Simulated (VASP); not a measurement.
# PbSeS with r2SCAN: from relaxation to properties, part 2 of 5

What structure does PbSeS take at this level, and what are its properties? The cell is invented: it takes the structure of a Materials Project entry for HfSeS (space group 156 there), with some of its atoms replaced by other elements, volume scaled by an estimate. It may not be a known or stable phase.

VASP 6.6.1, plane waves and PAW; the level of theory is named at each step.

Still holding for the runs below: The bonds form layers, held to each other by dispersion, which r2SCAN holds only at short range, so the spacing between them may come out too wide.

So far, gap on the k-mesh (eV): step 2 (rough relaxation of the start cell) 0.406.

## (3) Full relaxation (r2SCAN)

Level of this step: r2SCAN; plane waves and PAW (Pb_d, Se, S); invented cell (VASP).

Properties are meant for the cell that this level of theory prefers, so cell and atoms are relaxed first (ISIF = 3) until forces and stress are small; EDIFFG sets the threshold.

The input, INCAR:

```
SYSTEM = PbSeS
PREC = Accurate
ENCUT = 400
EDIFF = 1E-06
NELM = 100
ISMEAR = 0
SIGMA = 0.05
LREAL = .FALSE.
ALGO = Normal
METAGGA = R2SCAN
LASPH = .TRUE.
NBANDS = 19
LORBIT = 11
LWAVE = .FALSE.
LCHARG = .FALSE.
IBRION = 2
NSW = 60
ISIF = 3
EDIFFG = -0.01
```

The input, POSCAR:

```
PbSeS
1.0
    3.9247759657      0.0000000000      0.0000000000
   -1.9623879829      3.3989561520      0.0000000000
    0.0000000000      0.0000000000      6.2419450904
Pb Se S
1 1 1
Direct
    0.0000000000      0.0000000000      0.9921752514
    0.3333333300      0.6666666700      0.2574754509
    0.6666666700      0.3333333300      0.7503492977
```

The input, KPOINTS:

```
Automatic mesh
0
Gamma
7 7 4
0 0 0
```

PAW data sets: Pb_d, Se and S (PBE family, release 64).

Command:

```sh
$ mpirun -np 1 vasp_std
```

Log:

```text
[banner, memory and clock lines left out]
running    1 mpi-ranks, on    1 nodes
 distrk:  each k-point on    1 cores,    1 groups
 distr:  one band on    1 cores,    1 groups

 POSCAR found type information on POSCAR PbSeS
 POSCAR found :  3 types and       3 ions
 [... a notice as in an earlier step ...]

 LDA part: xc-table for (None), standard interpolation
 POSCAR, INCAR and KPOINTS ok, starting setup
 FFT: planning ... GRIDC
 FFT: planning ... GRID_SOFT
 FFT: planning ... GRID
 WAVECAR not read
 entering main loop
       N       E                     dE             d eps       ncg     rms          rms(c)
DAV:   1     0.133848049586E+03    0.13385E+03   -0.10571E+04  1072   0.111E+03
DAV:   2    -0.661832968097E+02   -0.20003E+03   -0.19331E+03  1128   0.307E+02
DAV:   3    -0.844700935204E+02   -0.18287E+02   -0.17981E+02  1418   0.103E+02
DAV:   4    -0.849527448985E+02   -0.48265E+00   -0.48117E+00  1292   0.187E+01
DAV:   5    -0.849692155266E+02   -0.16471E-01   -0.16469E-01  1493   0.349E+00    0.556E+00
DAV:   6    -0.788119165419E+02    0.61573E+01   -0.25977E+00  1246   0.297E+01    0.433E+00
DAV:   7    -0.788155912901E+02   -0.36747E-02   -0.26310E-01  1215   0.382E+00    0.232E+00
DAV:   8    -0.788284591846E+02   -0.12868E-01   -0.29131E-02  1413   0.179E+00    0.469E-01
DAV:   9    -0.788295928712E+02   -0.11337E-02   -0.40477E-03  1335   0.442E-01    0.155E-01
DAV:  10    -0.788295614370E+02    0.31434E-04   -0.50034E-04  1209   0.193E-01    0.726E-02
DAV:  11    -0.788296300169E+02   -0.68580E-04   -0.16822E-04  1157   0.109E-01    0.464E-02
DAV:  12    -0.788296415684E+02   -0.11551E-04   -0.28847E-05  1245   0.513E-02    0.167E-02
DAV:  13    -0.788296433276E+02   -0.17592E-05   -0.67705E-06  1151   0.253E-02    0.663E-03
DAV:  14    -0.788296436432E+02   -0.31564E-06   -0.14040E-06   736   0.815E-03
   1 F= -.78829644E+02 E0= -.78829644E+02  d E =-.788296E+02
 curvature:   0.00 expect dE= 0.000E+00 dE for cont linesearch  0.000E+00
 trial: gam= 0.00000 g(F)=  0.559E-04 g(S)=  0.170E-02 ort = 0.000E+00 (trialstep = 0.100E+01)
 search vector abs. value=  0.176E-02
 bond charge predicted
       N       E                     dE             d eps       ncg     rms          rms(c)
DAV:   1    -0.788439348805E+02   -0.14292E-01   -0.47478E-01  1384   0.110E+01    0.667E-01
DAV:   2    -0.788325264682E+02    0.11408E-01   -0.26303E-02  1405   0.290E+00    0.274E-01
DAV:   3    -0.788302530936E+02    0.22734E-02   -0.90913E-03  1390   0.162E+00    0.624E-02
DAV:   4    -0.788302886319E+02   -0.35538E-04   -0.33841E-04  1160   0.163E-01    0.477E-02
DAV:   5    -0.788303041532E+02   -0.15521E-04   -0.42289E-05  1234   0.436E-02    0.210E-02
DAV:   6    -0.788303099117E+02   -0.57585E-05   -0.12528E-05  1570   0.458E-02    0.366E-03
DAV:   7    -0.788303096208E+02    0.29097E-06   -0.62068E-07   631   0.663E-03
   2 F= -.78830310E+02 E0= -.78830310E+02  d E =-.665978E-03
[... from here on, the cycles between the ionic steps are left out ...]
   3 F= -.78830351E+02 E0= -.78830351E+02  d E =-.707432E-03
   4 F= -.78830688E+02 E0= -.78830688E+02  d E =-.337240E-03
   5 F= -.78830985E+02 E0= -.78830985E+02  d E =-.634167E-03
   6 F= -.78831271E+02 E0= -.78831271E+02  d E =-.285825E-03
   7 F= -.78832009E+02 E0= -.78832009E+02  d E =-.102383E-02
   8 F= -.78832865E+02 E0= -.78832865E+02  d E =-.188014E-02
   9 F= -.78831701E+02 E0= -.78831700E+02  d E =-.716143E-03
  10 F= -.78832957E+02 E0= -.78832957E+02  d E =-.197159E-02
  11 F= -.78832655E+02 E0= -.78832655E+02  d E =0.301568E-03
  12 F= -.78833151E+02 E0= -.78833151E+02  d E =-.194451E-03
  13 F= -.78833167E+02 E0= -.78833167E+02  d E =-.154710E-04
 trial-energy change:   -0.000015  1 .order   -0.000017   -0.000141    0.000107
 step:   1.1486(harm=  1.1486)  dis= 0.00075  next Energy=   -78.833191 (dE=-0.402E-04)
 bond charge predicted
       N       E                     dE             d eps       ncg     rms          rms(c)
DAV:   1    -0.788333120860E+02   -0.14612E-03   -0.92372E-03  1366   0.822E-01    0.621E-02
DAV:   2    -0.788332210788E+02    0.91007E-04   -0.33175E-04  1264   0.219E-01    0.330E-02
DAV:   3    -0.788331927669E+02    0.28312E-04   -0.93328E-05  1459   0.127E-01    0.126E-02
DAV:   4    -0.788331910380E+02    0.17289E-05   -0.13047E-05  1476   0.332E-02    0.378E-03
DAV:   5    -0.788331906845E+02    0.35349E-06   -0.78984E-07   649   0.110E-02
  14 F= -.78833191E+02 E0= -.78833191E+02  d E =-.394038E-04
 curvature:  -0.80 expect dE=-0.325E-05 dE for cont linesearch -0.105E-06
 trial: gam= 0.11238 g(F)=  0.214E-05 g(S)=  0.194E-05 ort =-0.357E-05 (trialstep = 0.184E+01)
 search vector abs. value=  0.450E-05
 reached required accuracy - stopping structural energy minimisation
```

Elapsed: 11 min, on 1 MPI rank of Intel Xeon 6975P-C (Granite Rapids), shared host; peak memory 0.22 GiB.

Parts of OUTCAR (step 3):

```text
  LATTYP: Found a hexagonal cell.
 ALAT       =     3.9247759657
 C/A-ratio  =     1.5903952595

The static configuration has the point symmetry C_3v.

 Found     28 irreducible k-points:

   k-points           NKPTS =     28   k-points in BZ     NKDIM =     28   number of bands    NBANDS=     19

   dimension x,y,z NGX =    28 NGY =   28 NGZ =   42
   dimension x,y,z NGXF=    56 NGYF=   56 NGZF=   84

   ENCUT  =  400.0 eV  29.40 Ry    5.42 a.u.   6.40  6.40 10.18*2*pi/ulx,y,z

   NELECT =      26.0000    total number of electrons

 E-fermi :   3.4732

 k-point     1 :       0.0000    0.0000    0.0000
  band No.  band energies     occupation
    ...
      9       2.3843      2.00000
     10       2.3843      2.00000
     11       3.1287      2.00000
     12       3.1287      2.00000
     13       3.1927      2.00000
     14       3.6288      0.00001
     15       6.9367      0.00000
     16       8.6318      0.00000
     17       8.6318      0.00000
     18      12.7190      0.00000
    ...

 k-point     2 :       0.1429   -0.0000    0.0000
  band No.  band energies     occupation
    ...
      9       1.0967      2.00000
     10       1.9756      2.00000
     11       2.1469      2.00000
     12       3.2154      2.00000
     13       3.3040      2.00000
     14       4.6312      0.00000
     15       7.6083      0.00000
     16       8.3372      0.00000
     17       8.9014      0.00000
     18      11.7883      0.00000
    ...

  Total        0.0072981      0.0072981      0.0037768     -0.0000000      0.0000000      0.0000000
  in kB        0.1449355      0.1449355      0.0750051     -0.0000000      0.0000000      0.0000000
  external PRESSURE =       0.1216254 kB  Pullay stress =       0.0000000 kB

  energy-cutoff  :      400.00
  volume of cell :       80.68
      direct lattice vectors                 reciprocal lattice vectors
     3.920191061  0.000000000  0.000000000     0.255089608  0.147276034  0.000000000
    -1.960095530  3.394985506 -0.000000000    -0.000000000  0.294552068  0.000000000
    -0.000000000 -0.000000000  6.061777791    -0.000000000  0.000000000  0.164968106

 POSITION                                       TOTAL-FORCE (eV/Angst)
 -----------------------------------------------------------------------------------
     -0.00000     -0.00000      6.01443         0.000000      0.000000     -0.004889
     -0.00000      2.26332      1.60960        -0.000000     -0.000000      0.000389
      1.96010      1.13166      4.49953        -0.000000     -0.000000      0.004500
 -----------------------------------------------------------------------------------
    total drift:                               -0.000003      0.000003      0.001321

  FREE ENERGIE OF THE ION-ELECTRON SYSTEM (eV)
  ---------------------------------------------------
  free  energy   TOTEN  =       -78.8331906845 eV

  energy  without entropy=      -78.8331906659  energy(sigma->0) =      -78.83319068

 total charge
# of ion       s       p       d       tot
------------------------------------------
    1        1.187   0.776   9.893  11.856
    2        1.490   2.310   0.022   3.823
    3        1.362   2.295   0.000   3.657
--------------------------------------------------
tot          4.039   5.381   9.915  19.335

[... 2 parts as in an earlier step ...]

[... 7 further parts left out ...]
```

The steps of the relaxation:

```
step  energy less that of the first step (eV)  largest force (eV/Å)  pressure (GPa)  volume (Å³)
   1                                   0.0000                0.0277           -0.36        83.27
   2                                  -0.0007                0.0775            0.13        82.52
   3                                  -0.0007                0.0647            0.03        82.67
   4                                  -0.0010                0.0481            0.01        82.57
   5                                  -0.0013                0.0097           -0.03        82.32
   6                                  -0.0016                0.0064           -0.03        82.19
   7                                  -0.0024                0.0029            0.01        81.78
   8                                  -0.0032                0.0199            0.09        80.96
   9                                  -0.0021                0.0523            0.33        79.31
  10                                  -0.0033                0.0259            0.16        80.57
  11                                  -0.0030                0.0540           -0.32        80.96
  12                                  -0.0035                0.0201           -0.03        80.72
  13                                  -0.0035                0.0175            0.04        80.64
  14                                  -0.0035                0.0049            0.01        80.68
```

```
conventional cell, symmetrised  before  after  change
                         a (Å)   3.925  3.920  -0.1 %
                         b (Å)   3.925  3.920  -0.1 %
                         c (Å)   6.242  6.062  -2.9 %
              volume (Å³/atom)   27.76  26.89  -3.1 %
```

The atoms that moved most (Å, as changes of fractional coordinates times the final cell):

```
atom     dx     dy      dz  length
  S3  0.000  0.000  -0.049   0.049
 Se2  0.000  0.000   0.049   0.049
```

The relaxed structure:

```cif
data_structure
_symmetry_space_group_name_H-M 'P 1'
_symmetry_Int_Tables_number 1
_cell_length_a 3.9202
_cell_length_b 3.9202
_cell_length_c 6.0618
_cell_angle_alpha 90.000
_cell_angle_beta 90.000
_cell_angle_gamma 120.000
_cell_volume 80.68
loop_
_atom_site_label
_atom_site_type_symbol
_atom_site_fract_x
_atom_site_fract_y
_atom_site_fract_z
_atom_site_occupancy
Pb1 Pb 0.00000 0.00000 0.99219 1
Se2 Se 0.33333 0.66667 0.26553 1
S3 S 0.66667 0.33333 0.74228 1
```

This step gave:

```yaml
irreducible_k_points: 28
free_energy_toten: -78.8332 eV
fermi_energy: 3.473 eV
pressure: 0.01216 GPa
valence_top_at_k: 0.1429, 0, 0
conduction_bottom_at_k: 0, 0, 0
scf_cycles_over_all_ionic_steps: 101
gap_on_the_k_mesh: 0.3248 eV
least_direct_gap_on_the_k_mesh: 0.4361 eV
```

It ends with a largest force of 0.005 eV/Å and a pressure of 0.01 GPa.

## (4) Second relaxation

The basis stayed that of the start cell while the cell moved. A rerun from the cell reached resets it; the error of the finite cutoff stays.

INCAR is that of step 3.

The input, POSCAR:

```
PbSeS
1.0
    3.9201910607      0.0000000000      0.0000000000
   -1.9600955304      3.3949855061      0.0000000000
    0.0000000000      0.0000000000      6.0617777906
Pb Se S
1 1 1
Direct
    0.0000000000      0.0000000000      0.9921889241
    0.3333333300      0.6666666700      0.2655319628
    0.6666666700      0.3333333300      0.7422791131
```

KPOINTS is that of step 3.

Command:

```sh
$ mpirun -np 1 vasp_std
```

Log:

```text
[... set-up lines as in an earlier step ...]
 entering main loop
       N       E                     dE             d eps       ncg     rms          rms(c)
DAV:   1     0.132041143014E+03    0.13204E+03   -0.10593E+04  1064   0.113E+03
DAV:   2    -0.679616990864E+02   -0.20000E+03   -0.19408E+03  1201   0.307E+02
DAV:   3    -0.845169657261E+02   -0.16555E+02   -0.16171E+02  1383   0.991E+01
DAV:   4    -0.849586018249E+02   -0.44164E+00   -0.44080E+00  1273   0.181E+01
DAV:   5    -0.849756159550E+02   -0.17014E-01   -0.17013E-01  1524   0.351E+00    0.563E+00
DAV:   6    -0.788148384044E+02    0.61608E+01   -0.25893E+00  1248   0.297E+01    0.437E+00
DAV:   7    -0.788186172744E+02   -0.37789E-02   -0.26304E-01  1217   0.382E+00    0.233E+00
DAV:   8    -0.788310804689E+02   -0.12463E-01   -0.28197E-02  1408   0.178E+00    0.480E-01
DAV:   9    -0.788322556496E+02   -0.11752E-02   -0.40909E-03  1324   0.445E-01    0.156E-01
DAV:  10    -0.788322149648E+02    0.40685E-04   -0.47809E-04  1224   0.193E-01    0.732E-02
DAV:  11    -0.788322775652E+02   -0.62600E-04   -0.16879E-04  1133   0.109E-01    0.451E-02
DAV:  12    -0.788322878039E+02   -0.10239E-04   -0.27854E-05  1238   0.501E-02    0.173E-02
DAV:  13    -0.788322895338E+02   -0.17299E-05   -0.65995E-06  1164   0.243E-02    0.604E-03
DAV:  14    -0.788322897664E+02   -0.23261E-06   -0.12582E-06   699   0.776E-03
   1 F= -.78832290E+02 E0= -.78832290E+02  d E =-.788323E+02
 curvature:   0.00 expect dE= 0.000E+00 dE for cont linesearch  0.000E+00
 trial: gam= 0.00000 g(F)=  0.280E-05 g(S)=  0.221E-05 ort = 0.000E+00 (trialstep = 0.100E+01)
 search vector abs. value=  0.501E-05
 reached required accuracy - stopping structural energy minimisation
```

The job ended after 84 s (1 MPI rank; peak memory 0.19 GiB).

Parts of OUTCAR (step 4):

```text
  LATTYP: Found a hexagonal cell.
 ALAT       =     3.9201910607
 C/A-ratio  =     1.5462965189

The static configuration has the point symmetry C_3v.

 Found     28 irreducible k-points:

   dimension x,y,z NGX =    28 NGY =   28 NGZ =   40
   dimension x,y,z NGXF=    56 NGYF=   56 NGZF=   80

   ENCUT  =  400.0 eV  29.40 Ry    5.42 a.u.   6.39  6.39  9.89*2*pi/ulx,y,z

   NELECT =      26.0000    total number of electrons

 E-fermi :   3.4732

 k-point     1 :       0.0000    0.0000    0.0000
  band No.  band energies     occupation
    ...
      9       2.3844      2.00000
     10       2.3844      2.00000
     11       3.1288      2.00000
     12       3.1288      2.00000
     13       3.1928      2.00000
     14       3.6288      0.00001
     15       6.9367      0.00000
     16       8.6318      0.00000
     17       8.6318      0.00000
     18      12.7192      0.00000
    ...

 k-point     2 :       0.1429    0.0000    0.0000
  band No.  band energies     occupation
    ...
      9       1.0968      2.00000
     10       1.9757      2.00000
     11       2.1471      2.00000
     12       3.2155      2.00000
     13       3.3041      2.00000
     14       4.6313      0.00000
     15       7.6082      0.00000
     16       8.3371      0.00000
     17       8.9013      0.00000
     18      11.7883      0.00000
    ...

  Total        0.0014986      0.0014986     -0.0115264     -0.0000000      0.0000000      0.0000000
  in kB        0.0297611      0.0297611     -0.2289062     -0.0000000      0.0000000      0.0000000
  external PRESSURE =      -0.0564613 kB  Pullay stress =       0.0000000 kB

  energy-cutoff  :      400.00
  volume of cell :       80.68
      direct lattice vectors                 reciprocal lattice vectors
     3.920191061  0.000000000  0.000000000     0.255089608  0.147276034  0.000000000
    -1.960095530  3.394985506  0.000000000     0.000000000  0.294552068  0.000000000
     0.000000000  0.000000000  6.061777791     0.000000000  0.000000000  0.164968106

 POSITION                                       TOTAL-FORCE (eV/Angst)
 -----------------------------------------------------------------------------------
      0.00000      0.00000      6.01443        -0.000000     -0.000000     -0.005854
     -0.00000      2.26332      1.60960         0.000000     -0.000000      0.001102
      1.96010      1.13166      4.49953        -0.000000      0.000000      0.004751
 -----------------------------------------------------------------------------------
    total drift:                               -0.000003      0.000003      0.000751

  FREE ENERGIE OF THE ION-ELECTRON SYSTEM (eV)
  ---------------------------------------------------
  free  energy   TOTEN  =       -78.8322897664 eV

  energy  without entropy=      -78.8322897476  energy(sigma->0) =      -78.83228976

 total charge
# of ion       s       p       d       tot
------------------------------------------
    1        1.187   0.776   9.893  11.856
    2        1.490   2.310   0.022   3.823
    3        1.362   2.294   0.000   3.657
--------------------------------------------------
tot          4.039   5.381   9.915  19.335

[... 3 parts as in an earlier step ...]

[... 7 further parts left out ...]
```

Little changed from the start: no atom moved by 0.005 Å and no cell edge by 0.1 %.

Numbers from this step:

- free energy (TOTEN): -78.8323 eV
- pressure: -0.005646 GPa
- SCF cycles over all ionic steps: 14
- gap on the k-mesh: 0.3247 eV
- least direct gap on the k-mesh: 0.4360 eV

It ends with a largest force of 0.006 eV/Å and a pressure of -0.01 GPa. The volume moved by under 0.01 %: the run met its threshold at the first step.

(Part 2 of 5 ends here.)

[Lines on the potential files, build, host, timing and source positions are cut from VASP's logs without a mark.]

[Logs are printed without paths, hosts, clocks, repeated set-up lines and the standing remarks that a program may print on its own settings, such as how far it seeks lower states.]

[Hosts, paths, dates, database ids (printed as entryN), source tags and the programs' standing remarks are cut or masked in the printed files.]

[A measured line is paired with the nearest computed mode of its activity, which favours agreement.]

[In band tables of VASP the shares of atoms and orbitals are scaled to a sum of 1 inside the atoms' spheres.]
